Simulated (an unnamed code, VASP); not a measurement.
# Ge (Germanium) in two plane-wave programs, part 2 of 3

Wanted: the spread between two codes on one cell, functional and k mesh. The cell is taken from a series of runs on this material, whose earlier steps may have relaxed, scaled, displaced or heated it; both programs get it as it stands.

VASP 6.6.1 and the unnamed code.

So far: Starting point; the unnamed code: zone-centre phonons, LDA.

**3. VASP: zone-centre phonons, LDA**

Level of this step: LDA; plane waves and PAW (Ge_d) (VASP).

The same cell, functional (in two slightly different forms), mesh and smearing now go to VASP, with its own data sets.

Lines of VASP's logs that name or quote its potential files are left out.

The input, INCAR:

```
SYSTEM = Ge
PREC = Accurate
ENCUT = 500
EDIFF = 1E-08
NELM = 120
ISMEAR = 0
SIGMA = 0.015
LREAL = .FALSE.
ALGO = Normal
GGA = PW92
NBANDS = 20
LORBIT = 11
LWAVE = .FALSE.
LCHARG = .FALSE.
ISIF = 2
ISYM = 2
IBRION = 8
LASPH = .TRUE.
GGA_COMPAT = .FALSE.
EFERMI = MIDGAP
KPAR = 2
```

The input, POSCAR:

```
Ge
1.0
   -0.0005804073      2.8290672307      2.8290672307
    2.8290672307     -0.0005804073      2.8290672307
    2.8290672307      2.8290672307     -0.0005804073
Ge
2
Direct
    0.4999496171      0.4999496171      0.4999496171
    0.7500503829      0.7500503829      0.7500503829
```

The input, KPOINTS:

```
Points of the shifted mesh
1728
Reciprocal
 0.0416666667  0.0416666667  0.0416666667 1
 0.0416666667  0.0416666667  0.1250000000 1
 0.0416666667  0.0416666667  0.2083333333 1
 0.0416666667  0.0416666667  0.2916666667 1
 0.0416666667  0.0416666667  0.3750000000 1
 0.0416666667  0.0416666667  0.4583333333 1
 0.0416666667  0.0416666667  0.5416666667 1
 0.0416666667  0.0416666667  0.6250000000 1
 0.0416666667  0.0416666667  0.7083333333 1
 0.0416666667  0.0416666667  0.7916666667 1
 0.0416666667  0.0416666667  0.8750000000 1
 0.0416666667  0.0416666667  0.9583333333 1
 0.0416666667  0.1250000000  0.0416666667 1
 0.0416666667  0.1250000000  0.1250000000 1
 0.0416666667  0.1250000000  0.2083333333 1
 0.0416666667  0.1250000000  0.2916666667 1
 0.0416666667  0.1250000000  0.3750000000 1
 0.0416666667  0.1250000000  0.4583333333 1
 0.0416666667  0.1250000000  0.5416666667 1
 0.0416666667  0.1250000000  0.6250000000 1
 0.0416666667  0.1250000000  0.7083333333 1
 0.0416666667  0.1250000000  0.7916666667 1
 0.0416666667  0.1250000000  0.8750000000 1
 0.0416666667  0.1250000000  0.9583333333 1
 0.0416666667  0.2083333333  0.0416666667 1
 0.0416666667  0.2083333333  0.1250000000 1
 0.0416666667  0.2083333333  0.2083333333 1
 0.0416666667  0.2083333333  0.2916666667 1
 0.0416666667  0.2083333333  0.3750000000 1
 0.0416666667  0.2083333333  0.4583333333 1
 0.0416666667  0.2083333333  0.5416666667 1
 0.0416666667  0.2083333333  0.6250000000 1
 0.0416666667  0.2083333333  0.7083333333 1
 0.0416666667  0.2083333333  0.7916666667 1
 0.0416666667  0.2083333333  0.8750000000 1
 0.0416666667  0.2083333333  0.9583333333 1
 0.0416666667  0.2916666667  0.0416666667 1
 0.0416666667  0.2916666667  0.1250000000 1
 0.0416666667  0.2916666667  0.2083333333 1
 0.0416666667  0.2916666667  0.2916666667 1
 0.0416666667  0.2916666667  0.3750000000 1
 0.0416666667  0.2916666667  0.4583333333 1
 0.0416666667  0.2916666667  0.5416666667 1
 0.0416666667  0.2916666667  0.6250000000 1
 0.0416666667  0.2916666667  0.7083333333 1
 0.0416666667  0.2916666667  0.7916666667 1
 0.0416666667  0.2916666667  0.8750000000 1
 0.0416666667  0.2916666667  0.9583333333 1
 0.0416666667  0.3750000000  0.0416666667 1
 0.0416666667  0.3750000000  0.1250000000 1
 0.0416666667  0.3750000000  0.2083333333 1
 0.0416666667  0.3750000000  0.2916666667 1
 0.0416666667  0.3750000000  0.3750000000 1
 0.0416666667  0.3750000000  0.4583333333 1
 0.0416666667  0.3750000000  0.5416666667 1
 0.0416666667  0.3750000000  0.6250000000 1
 0.0416666667  0.3750000000  0.7083333333 1
 0.0416666667  0.3750000000  0.7916666667 1
 0.0416666667  0.3750000000  0.8750000000 1
 0.0416666667  0.3750000000  0.9583333333 1
 0.0416666667  0.4583333333  0.0416666667 1
 0.0416666667  0.4583333333  0.1250000000 1
 0.0416666667  0.4583333333  0.2083333333 1
 0.0416666667  0.4583333333  0.2916666667 1
 0.0416666667  0.4583333333  0.3750000000 1
 0.0416666667  0.4583333333  0.4583333333 1
 0.0416666667  0.4583333333  0.5416666667 1
 0.0416666667  0.4583333333  0.6250000000 1
 0.0416666667  0.4583333333  0.7083333333 1
 0.0416666667  0.4583333333  0.7916666667 1
 0.0416666667  0.4583333333  0.8750000000 1
 0.0416666667  0.4583333333  0.9583333333 1
 0.0416666667  0.5416666667  0.0416666667 1
 0.0416666667  0.5416666667  0.1250000000 1
 0.0416666667  0.5416666667  0.2083333333 1
 0.0416666667  0.5416666667  0.2916666667 1
 0.0416666667  0.5416666667  0.3750000000 1
 0.0416666667  0.5416666667  0.4583333333 1
 0.0416666667  0.5416666667  0.5416666667 1
 0.0416666667  0.5416666667  0.6250000000 1
 0.0416666667  0.5416666667  0.7083333333 1
 0.0416666667  0.5416666667  0.7916666667 1
 0.0416666667  0.5416666667  0.8750000000 1
 0.0416666667  0.5416666667  0.9583333333 1
 0.0416666667  0.6250000000  0.0416666667 1
 0.0416666667  0.6250000000  0.1250000000 1
 0.0416666667  0.6250000000  0.2083333333 1
 0.0416666667  0.6250000000  0.2916666667 1
 0.0416666667  0.6250000000  0.3750000000 1
 0.0416666667  0.6250000000  0.4583333333 1
 0.0416666667  0.6250000000  0.5416666667 1
 0.0416666667  0.6250000000  0.6250000000 1
 0.0416666667  0.6250000000  0.7083333333 1
 0.0416666667  0.6250000000  0.7916666667 1
 0.0416666667  0.6250000000  0.8750000000 1
 0.0416666667  0.6250000000  0.9583333333 1
 0.0416666667  0.7083333333  0.0416666667 1
 0.0416666667  0.7083333333  0.1250000000 1
 0.0416666667  0.7083333333  0.2083333333 1
 0.0416666667  0.7083333333  0.2916666667 1
 0.0416666667  0.7083333333  0.3750000000 1
 0.0416666667  0.7083333333  0.4583333333 1
 0.0416666667  0.7083333333  0.5416666667 1
 0.0416666667  0.7083333333  0.6250000000 1
 0.0416666667  0.7083333333  0.7083333333 1
 0.0416666667  0.7083333333  0.7916666667 1
 0.0416666667  0.7083333333  0.8750000000 1
 0.0416666667  0.7083333333  0.9583333333 1
 0.0416666667  0.7916666667  0.0416666667 1
 0.0416666667  0.7916666667  0.1250000000 1
 0.0416666667  0.7916666667  0.2083333333 1
 0.0416666667  0.7916666667  0.2916666667 1
[... 1390 lines left out ...]
 0.8750000000  0.4583333333  0.1250000000 1
 0.8750000000  0.4583333333  0.2083333333 1
 0.8750000000  0.4583333333  0.2916666667 1
 0.8750000000  0.4583333333  0.3750000000 1
 0.8750000000  0.4583333333  0.4583333333 1
 0.8750000000  0.4583333333  0.5416666667 1
 0.8750000000  0.4583333333  0.6250000000 1
 0.8750000000  0.4583333333  0.7083333333 1
 0.8750000000  0.4583333333  0.7916666667 1
 0.8750000000  0.4583333333  0.8750000000 1
 0.8750000000  0.4583333333  0.9583333333 1
 0.8750000000  0.5416666667  0.0416666667 1
 0.8750000000  0.5416666667  0.1250000000 1
 0.8750000000  0.5416666667  0.2083333333 1
 0.8750000000  0.5416666667  0.2916666667 1
 0.8750000000  0.5416666667  0.3750000000 1
 0.8750000000  0.5416666667  0.4583333333 1
 0.8750000000  0.5416666667  0.5416666667 1
 0.8750000000  0.5416666667  0.6250000000 1
 0.8750000000  0.5416666667  0.7083333333 1
 0.8750000000  0.5416666667  0.7916666667 1
 0.8750000000  0.5416666667  0.8750000000 1
 0.8750000000  0.5416666667  0.9583333333 1
 0.8750000000  0.6250000000  0.0416666667 1
 0.8750000000  0.6250000000  0.1250000000 1
 0.8750000000  0.6250000000  0.2083333333 1
 0.8750000000  0.6250000000  0.2916666667 1
 0.8750000000  0.6250000000  0.3750000000 1
 0.8750000000  0.6250000000  0.4583333333 1
 0.8750000000  0.6250000000  0.5416666667 1
 0.8750000000  0.6250000000  0.6250000000 1
 0.8750000000  0.6250000000  0.7083333333 1
 0.8750000000  0.6250000000  0.7916666667 1
 0.8750000000  0.6250000000  0.8750000000 1
 0.8750000000  0.6250000000  0.9583333333 1
 0.8750000000  0.7083333333  0.0416666667 1
 0.8750000000  0.7083333333  0.1250000000 1
 0.8750000000  0.7083333333  0.2083333333 1
 0.8750000000  0.7083333333  0.2916666667 1
 0.8750000000  0.7083333333  0.3750000000 1
 0.8750000000  0.7083333333  0.4583333333 1
 0.8750000000  0.7083333333  0.5416666667 1
 0.8750000000  0.7083333333  0.6250000000 1
 0.8750000000  0.7083333333  0.7083333333 1
 0.8750000000  0.7083333333  0.7916666667 1
 0.8750000000  0.7083333333  0.8750000000 1
 0.8750000000  0.7083333333  0.9583333333 1
 0.8750000000  0.7916666667  0.0416666667 1
 0.8750000000  0.7916666667  0.1250000000 1
 0.8750000000  0.7916666667  0.2083333333 1
 0.8750000000  0.7916666667  0.2916666667 1
 0.8750000000  0.7916666667  0.3750000000 1
 0.8750000000  0.7916666667  0.4583333333 1
 0.8750000000  0.7916666667  0.5416666667 1
 0.8750000000  0.7916666667  0.6250000000 1
 0.8750000000  0.7916666667  0.7083333333 1
 0.8750000000  0.7916666667  0.7916666667 1
 0.8750000000  0.7916666667  0.8750000000 1
 0.8750000000  0.7916666667  0.9583333333 1
 0.8750000000  0.8750000000  0.0416666667 1
 0.8750000000  0.8750000000  0.1250000000 1
 0.8750000000  0.8750000000  0.2083333333 1
 0.8750000000  0.8750000000  0.2916666667 1
 0.8750000000  0.8750000000  0.3750000000 1
 0.8750000000  0.8750000000  0.4583333333 1
 0.8750000000  0.8750000000  0.5416666667 1
 0.8750000000  0.8750000000  0.6250000000 1
 0.8750000000  0.8750000000  0.7083333333 1
 0.8750000000  0.8750000000  0.7916666667 1
 0.8750000000  0.8750000000  0.8750000000 1
 0.8750000000  0.8750000000  0.9583333333 1
 0.8750000000  0.9583333333  0.0416666667 1
 0.8750000000  0.9583333333  0.1250000000 1
 0.8750000000  0.9583333333  0.2083333333 1
 0.8750000000  0.9583333333  0.2916666667 1
 0.8750000000  0.9583333333  0.3750000000 1
 0.8750000000  0.9583333333  0.4583333333 1
 0.8750000000  0.9583333333  0.5416666667 1
 0.8750000000  0.9583333333  0.6250000000 1
 0.8750000000  0.9583333333  0.7083333333 1
 0.8750000000  0.9583333333  0.7916666667 1
 0.8750000000  0.9583333333  0.8750000000 1
 0.8750000000  0.9583333333  0.9583333333 1
 0.9583333333  0.0416666667  0.0416666667 1
 0.9583333333  0.0416666667  0.1250000000 1
 0.9583333333  0.0416666667  0.2083333333 1
 0.9583333333  0.0416666667  0.2916666667 1
 0.9583333333  0.0416666667  0.3750000000 1
 0.9583333333  0.0416666667  0.4583333333 1
 0.9583333333  0.0416666667  0.5416666667 1
 0.9583333333  0.0416666667  0.6250000000 1
 0.9583333333  0.0416666667  0.7083333333 1
 0.9583333333  0.0416666667  0.7916666667 1
 0.9583333333  0.0416666667  0.8750000000 1
 0.9583333333  0.0416666667  0.9583333333 1
 0.9583333333  0.1250000000  0.0416666667 1
 0.9583333333  0.1250000000  0.1250000000 1
 0.9583333333  0.1250000000  0.2083333333 1
 0.9583333333  0.1250000000  0.2916666667 1
 0.9583333333  0.1250000000  0.3750000000 1
 0.9583333333  0.1250000000  0.4583333333 1
 0.9583333333  0.1250000000  0.5416666667 1
 0.9583333333  0.1250000000  0.6250000000 1
 0.9583333333  0.1250000000  0.7083333333 1
 0.9583333333  0.1250000000  0.7916666667 1
 0.9583333333  0.1250000000  0.8750000000 1
 0.9583333333  0.1250000000  0.9583333333 1
 0.9583333333  0.2083333333  0.0416666667 1
 0.9583333333  0.2083333333  0.1250000000 1
 0.9583333333  0.2083333333  0.2083333333 1
 0.9583333333  0.2083333333  0.2916666667 1
 0.9583333333  0.2083333333  0.3750000000 1
 0.9583333333  0.2083333333  0.4583333333 1
 0.9583333333  0.2083333333  0.5416666667 1
 0.9583333333  0.2083333333  0.6250000000 1
 0.9583333333  0.2083333333  0.7083333333 1
 0.9583333333  0.2083333333  0.7916666667 1
 0.9583333333  0.2083333333  0.8750000000 1
 0.9583333333  0.2083333333  0.9583333333 1
 0.9583333333  0.2916666667  0.0416666667 1
 0.9583333333  0.2916666667  0.1250000000 1
 0.9583333333  0.2916666667  0.2083333333 1
 0.9583333333  0.2916666667  0.2916666667 1
 0.9583333333  0.2916666667  0.3750000000 1
 0.9583333333  0.2916666667  0.4583333333 1
 0.9583333333  0.2916666667  0.5416666667 1
 0.9583333333  0.2916666667  0.6250000000 1
 0.9583333333  0.2916666667  0.7083333333 1
 0.9583333333  0.2916666667  0.7916666667 1
 0.9583333333  0.2916666667  0.8750000000 1
 0.9583333333  0.2916666667  0.9583333333 1
 0.9583333333  0.3750000000  0.0416666667 1
 0.9583333333  0.3750000000  0.1250000000 1
 0.9583333333  0.3750000000  0.2083333333 1
 0.9583333333  0.3750000000  0.2916666667 1
 0.9583333333  0.3750000000  0.3750000000 1
 0.9583333333  0.3750000000  0.4583333333 1
 0.9583333333  0.3750000000  0.5416666667 1
 0.9583333333  0.3750000000  0.6250000000 1
 0.9583333333  0.3750000000  0.7083333333 1
 0.9583333333  0.3750000000  0.7916666667 1
 0.9583333333  0.3750000000  0.8750000000 1
 0.9583333333  0.3750000000  0.9583333333 1
 0.9583333333  0.4583333333  0.0416666667 1
 0.9583333333  0.4583333333  0.1250000000 1
 0.9583333333  0.4583333333  0.2083333333 1
 0.9583333333  0.4583333333  0.2916666667 1
 0.9583333333  0.4583333333  0.3750000000 1
 0.9583333333  0.4583333333  0.4583333333 1
 0.9583333333  0.4583333333  0.5416666667 1
 0.9583333333  0.4583333333  0.6250000000 1
 0.9583333333  0.4583333333  0.7083333333 1
 0.9583333333  0.4583333333  0.7916666667 1
 0.9583333333  0.4583333333  0.8750000000 1
 0.9583333333  0.4583333333  0.9583333333 1
 0.9583333333  0.5416666667  0.0416666667 1
 0.9583333333  0.5416666667  0.1250000000 1
 0.9583333333  0.5416666667  0.2083333333 1
 0.9583333333  0.5416666667  0.2916666667 1
 0.9583333333  0.5416666667  0.3750000000 1
 0.9583333333  0.5416666667  0.4583333333 1
 0.9583333333  0.5416666667  0.5416666667 1
 0.9583333333  0.5416666667  0.6250000000 1
 0.9583333333  0.5416666667  0.7083333333 1
 0.9583333333  0.5416666667  0.7916666667 1
 0.9583333333  0.5416666667  0.8750000000 1
 0.9583333333  0.5416666667  0.9583333333 1
 0.9583333333  0.6250000000  0.0416666667 1
 0.9583333333  0.6250000000  0.1250000000 1
 0.9583333333  0.6250000000  0.2083333333 1
 0.9583333333  0.6250000000  0.2916666667 1
 0.9583333333  0.6250000000  0.3750000000 1
 0.9583333333  0.6250000000  0.4583333333 1
 0.9583333333  0.6250000000  0.5416666667 1
 0.9583333333  0.6250000000  0.6250000000 1
 0.9583333333  0.6250000000  0.7083333333 1
 0.9583333333  0.6250000000  0.7916666667 1
 0.9583333333  0.6250000000  0.8750000000 1
 0.9583333333  0.6250000000  0.9583333333 1
 0.9583333333  0.7083333333  0.0416666667 1
 0.9583333333  0.7083333333  0.1250000000 1
 0.9583333333  0.7083333333  0.2083333333 1
 0.9583333333  0.7083333333  0.2916666667 1
 0.9583333333  0.7083333333  0.3750000000 1
 0.9583333333  0.7083333333  0.4583333333 1
 0.9583333333  0.7083333333  0.5416666667 1
 0.9583333333  0.7083333333  0.6250000000 1
 0.9583333333  0.7083333333  0.7083333333 1
 0.9583333333  0.7083333333  0.7916666667 1
 0.9583333333  0.7083333333  0.8750000000 1
 0.9583333333  0.7083333333  0.9583333333 1
 0.9583333333  0.7916666667  0.0416666667 1
 0.9583333333  0.7916666667  0.1250000000 1
 0.9583333333  0.7916666667  0.2083333333 1
 0.9583333333  0.7916666667  0.2916666667 1
 0.9583333333  0.7916666667  0.3750000000 1
 0.9583333333  0.7916666667  0.4583333333 1
 0.9583333333  0.7916666667  0.5416666667 1
 0.9583333333  0.7916666667  0.6250000000 1
 0.9583333333  0.7916666667  0.7083333333 1
 0.9583333333  0.7916666667  0.7916666667 1
 0.9583333333  0.7916666667  0.8750000000 1
 0.9583333333  0.7916666667  0.9583333333 1
 0.9583333333  0.8750000000  0.0416666667 1
 0.9583333333  0.8750000000  0.1250000000 1
 0.9583333333  0.8750000000  0.2083333333 1
 0.9583333333  0.8750000000  0.2916666667 1
 0.9583333333  0.8750000000  0.3750000000 1
 0.9583333333  0.8750000000  0.4583333333 1
 0.9583333333  0.8750000000  0.5416666667 1
 0.9583333333  0.8750000000  0.6250000000 1
 0.9583333333  0.8750000000  0.7083333333 1
 0.9583333333  0.8750000000  0.7916666667 1
 0.9583333333  0.8750000000  0.8750000000 1
 0.9583333333  0.8750000000  0.9583333333 1
 0.9583333333  0.9583333333  0.0416666667 1
 0.9583333333  0.9583333333  0.1250000000 1
 0.9583333333  0.9583333333  0.2083333333 1
 0.9583333333  0.9583333333  0.2916666667 1
 0.9583333333  0.9583333333  0.3750000000 1
 0.9583333333  0.9583333333  0.4583333333 1
 0.9583333333  0.9583333333  0.5416666667 1
 0.9583333333  0.9583333333  0.6250000000 1
 0.9583333333  0.9583333333  0.7083333333 1
 0.9583333333  0.9583333333  0.7916666667 1
 0.9583333333  0.9583333333  0.8750000000 1
 0.9583333333  0.9583333333  0.9583333333 1
```

The projector-augmented-wave data sets are Ge_d (LDA family, release 64).

On the command line:

```bash
> mpirun -np 2 vasp_std
```

Output:

```text
[banner, memory and clock lines left out]
running    2 mpi-ranks, on    1 nodes
 distrk:  each k-point on    1 cores,    2 groups
 distr:  one band on    1 cores,    1 groups

 POSCAR found type information on POSCAR Ge
 POSCAR found :  1 types and       2 ions
|                                                                             |
|               ----> ADVICE to this user running VASP <----                  |
|                                                                             |
|     You enforced a specific xc type in the INCAR file but a different       |
|     [... a line on the potential file left out ...]
|     I HOPE YOU KNOW WHAT YOU ARE DOING!                                     |
|                                                                             |

 LDA part: xc-table for (Slater(with rela. corr.)+PW92), standard interpolation
 POSCAR, INCAR and KPOINTS ok, starting setup
 FFT: planning ... GRIDC
 FFT: planning ... GRID_SOFT
 FFT: planning ... GRID
 WAVECAR not read
 entering main loop
       N       E                     dE             d eps       ncg     rms          rms(c)
DAV:   1     0.183763042827E+03    0.18376E+03   -0.14725E+04 74284   0.369E+03
DAV:   2     0.151193875763E+02   -0.16864E+03   -0.16410E+03 69280   0.586E+02
DAV:   3    -0.974766967519E+01   -0.24867E+02   -0.24688E+02 77764   0.144E+02
DAV:   4    -0.105442867780E+02   -0.79662E+00   -0.79603E+00 77844   0.302E+01
DAV:   5    -0.105573559227E+02   -0.13069E-01   -0.13069E-01 77348   0.422E+00    0.327E+00
DAV:   6    -0.104413189830E+02    0.11604E+00   -0.37663E-02 76652   0.168E+00    0.187E+00
DAV:   7    -0.103827409221E+02    0.58578E-01   -0.75685E-02 72412   0.206E+00    0.139E-01
DAV:   8    -0.103834149013E+02   -0.67398E-03   -0.54455E-03 78332   0.856E-01    0.464E-02
DAV:   9    -0.103834560892E+02   -0.41188E-04   -0.84768E-05 80320   0.980E-02    0.126E-02
DAV:  10    -0.103834528162E+02    0.32731E-05   -0.91533E-06 93672   0.444E-02    0.407E-03
DAV:  11    -0.103834527260E+02    0.90149E-07   -0.93964E-07 73964   0.804E-03    0.179E-03
DAV:  12    -0.103834527331E+02   -0.70386E-08   -0.59886E-08 83412   0.320E-03
   1 F= -.10383453E+02 E0= -.10383453E+02  d E =-.267712E-11
 Linear response reoptimize wavefunctions to high precision
DAV:   1    -0.103834527328E+02    0.21737E-09   -0.38828E-09 64004   0.647E-04
DAV:   2    -0.103834527329E+02   -0.26375E-10   -0.32438E-10 44252   0.200E-04
 Linear response DOF=           1
 Linear response progress:
  Degree of freedom:   1/  1
       N       E                     dE             d eps       ncg     rms          rms(c)
RMM:   1    -0.188213608789E+00   -0.18821E+00    0.84713E+00 84630   0.447E+01
RMM:   2    -0.195682899834E+00   -0.74693E-02   -0.13416E-02112052   0.109E+00    0.736E-02
RMM:   3    -0.195721828277E+00   -0.38928E-04   -0.93496E-04118349   0.316E-01    0.422E-02
RMM:   4    -0.195653792157E+00    0.68036E-04   -0.66035E-05126592   0.833E-02    0.489E-03
RMM:   5    -0.195659968339E+00   -0.61762E-05   -0.39988E-06122086   0.194E-02    0.235E-03
RMM:   6    -0.195670848384E+00   -0.10880E-04   -0.17646E-07123980   0.536E-03    0.330E-04
RMM:   7    -0.195670189592E+00    0.65879E-06   -0.13903E-08127426   0.180E-03    0.217E-04
RMM:   8    -0.195669923016E+00    0.26658E-06    0.37424E-09129109   0.638E-04    0.443E-05
RMM:   9    -0.195669758539E+00    0.16448E-06    0.12441E-08128600   0.303E-04    0.176E-05
RMM:  10    -0.195669878721E+00   -0.12018E-06   -0.17133E-08129640   0.155E-04    0.598E-06
RMM:  11    -0.195669890362E+00   -0.11640E-07   -0.17811E-08132022   0.975E-05    0.318E-06
RMM:  12    -0.195669912742E+00   -0.22380E-07   -0.22331E-08145223   0.715E-05    0.182E-06
RMM:  13    -0.195669931060E+00   -0.18318E-07   -0.11583E-08151620   0.597E-05    0.201E-07
RMM:  14    -0.195669929108E+00    0.19513E-08   -0.89828E-09141828   0.538E-05    0.243E-07
 first order change of Fermi-energy   0.15051E+01
 force on displaced ion       1 direction 1 : -11.139  -0.002  -0.002
 Linear response finished
```

[end of part 2 of 3]

[Lines on the potential files, build, host, timing and source positions are cut from VASP's logs without a mark.]

[Logs are printed without paths, hosts, clocks, repeated set-up lines and the standing remarks that a program may print on its own settings, such as how far it seeks lower states.]

[Hosts, paths, dates, database ids (printed as entryN), source tags and the programs' standing remarks are cut or masked in the printed files.]

[VASP runs that did not converge can be left out without a line of their own.]
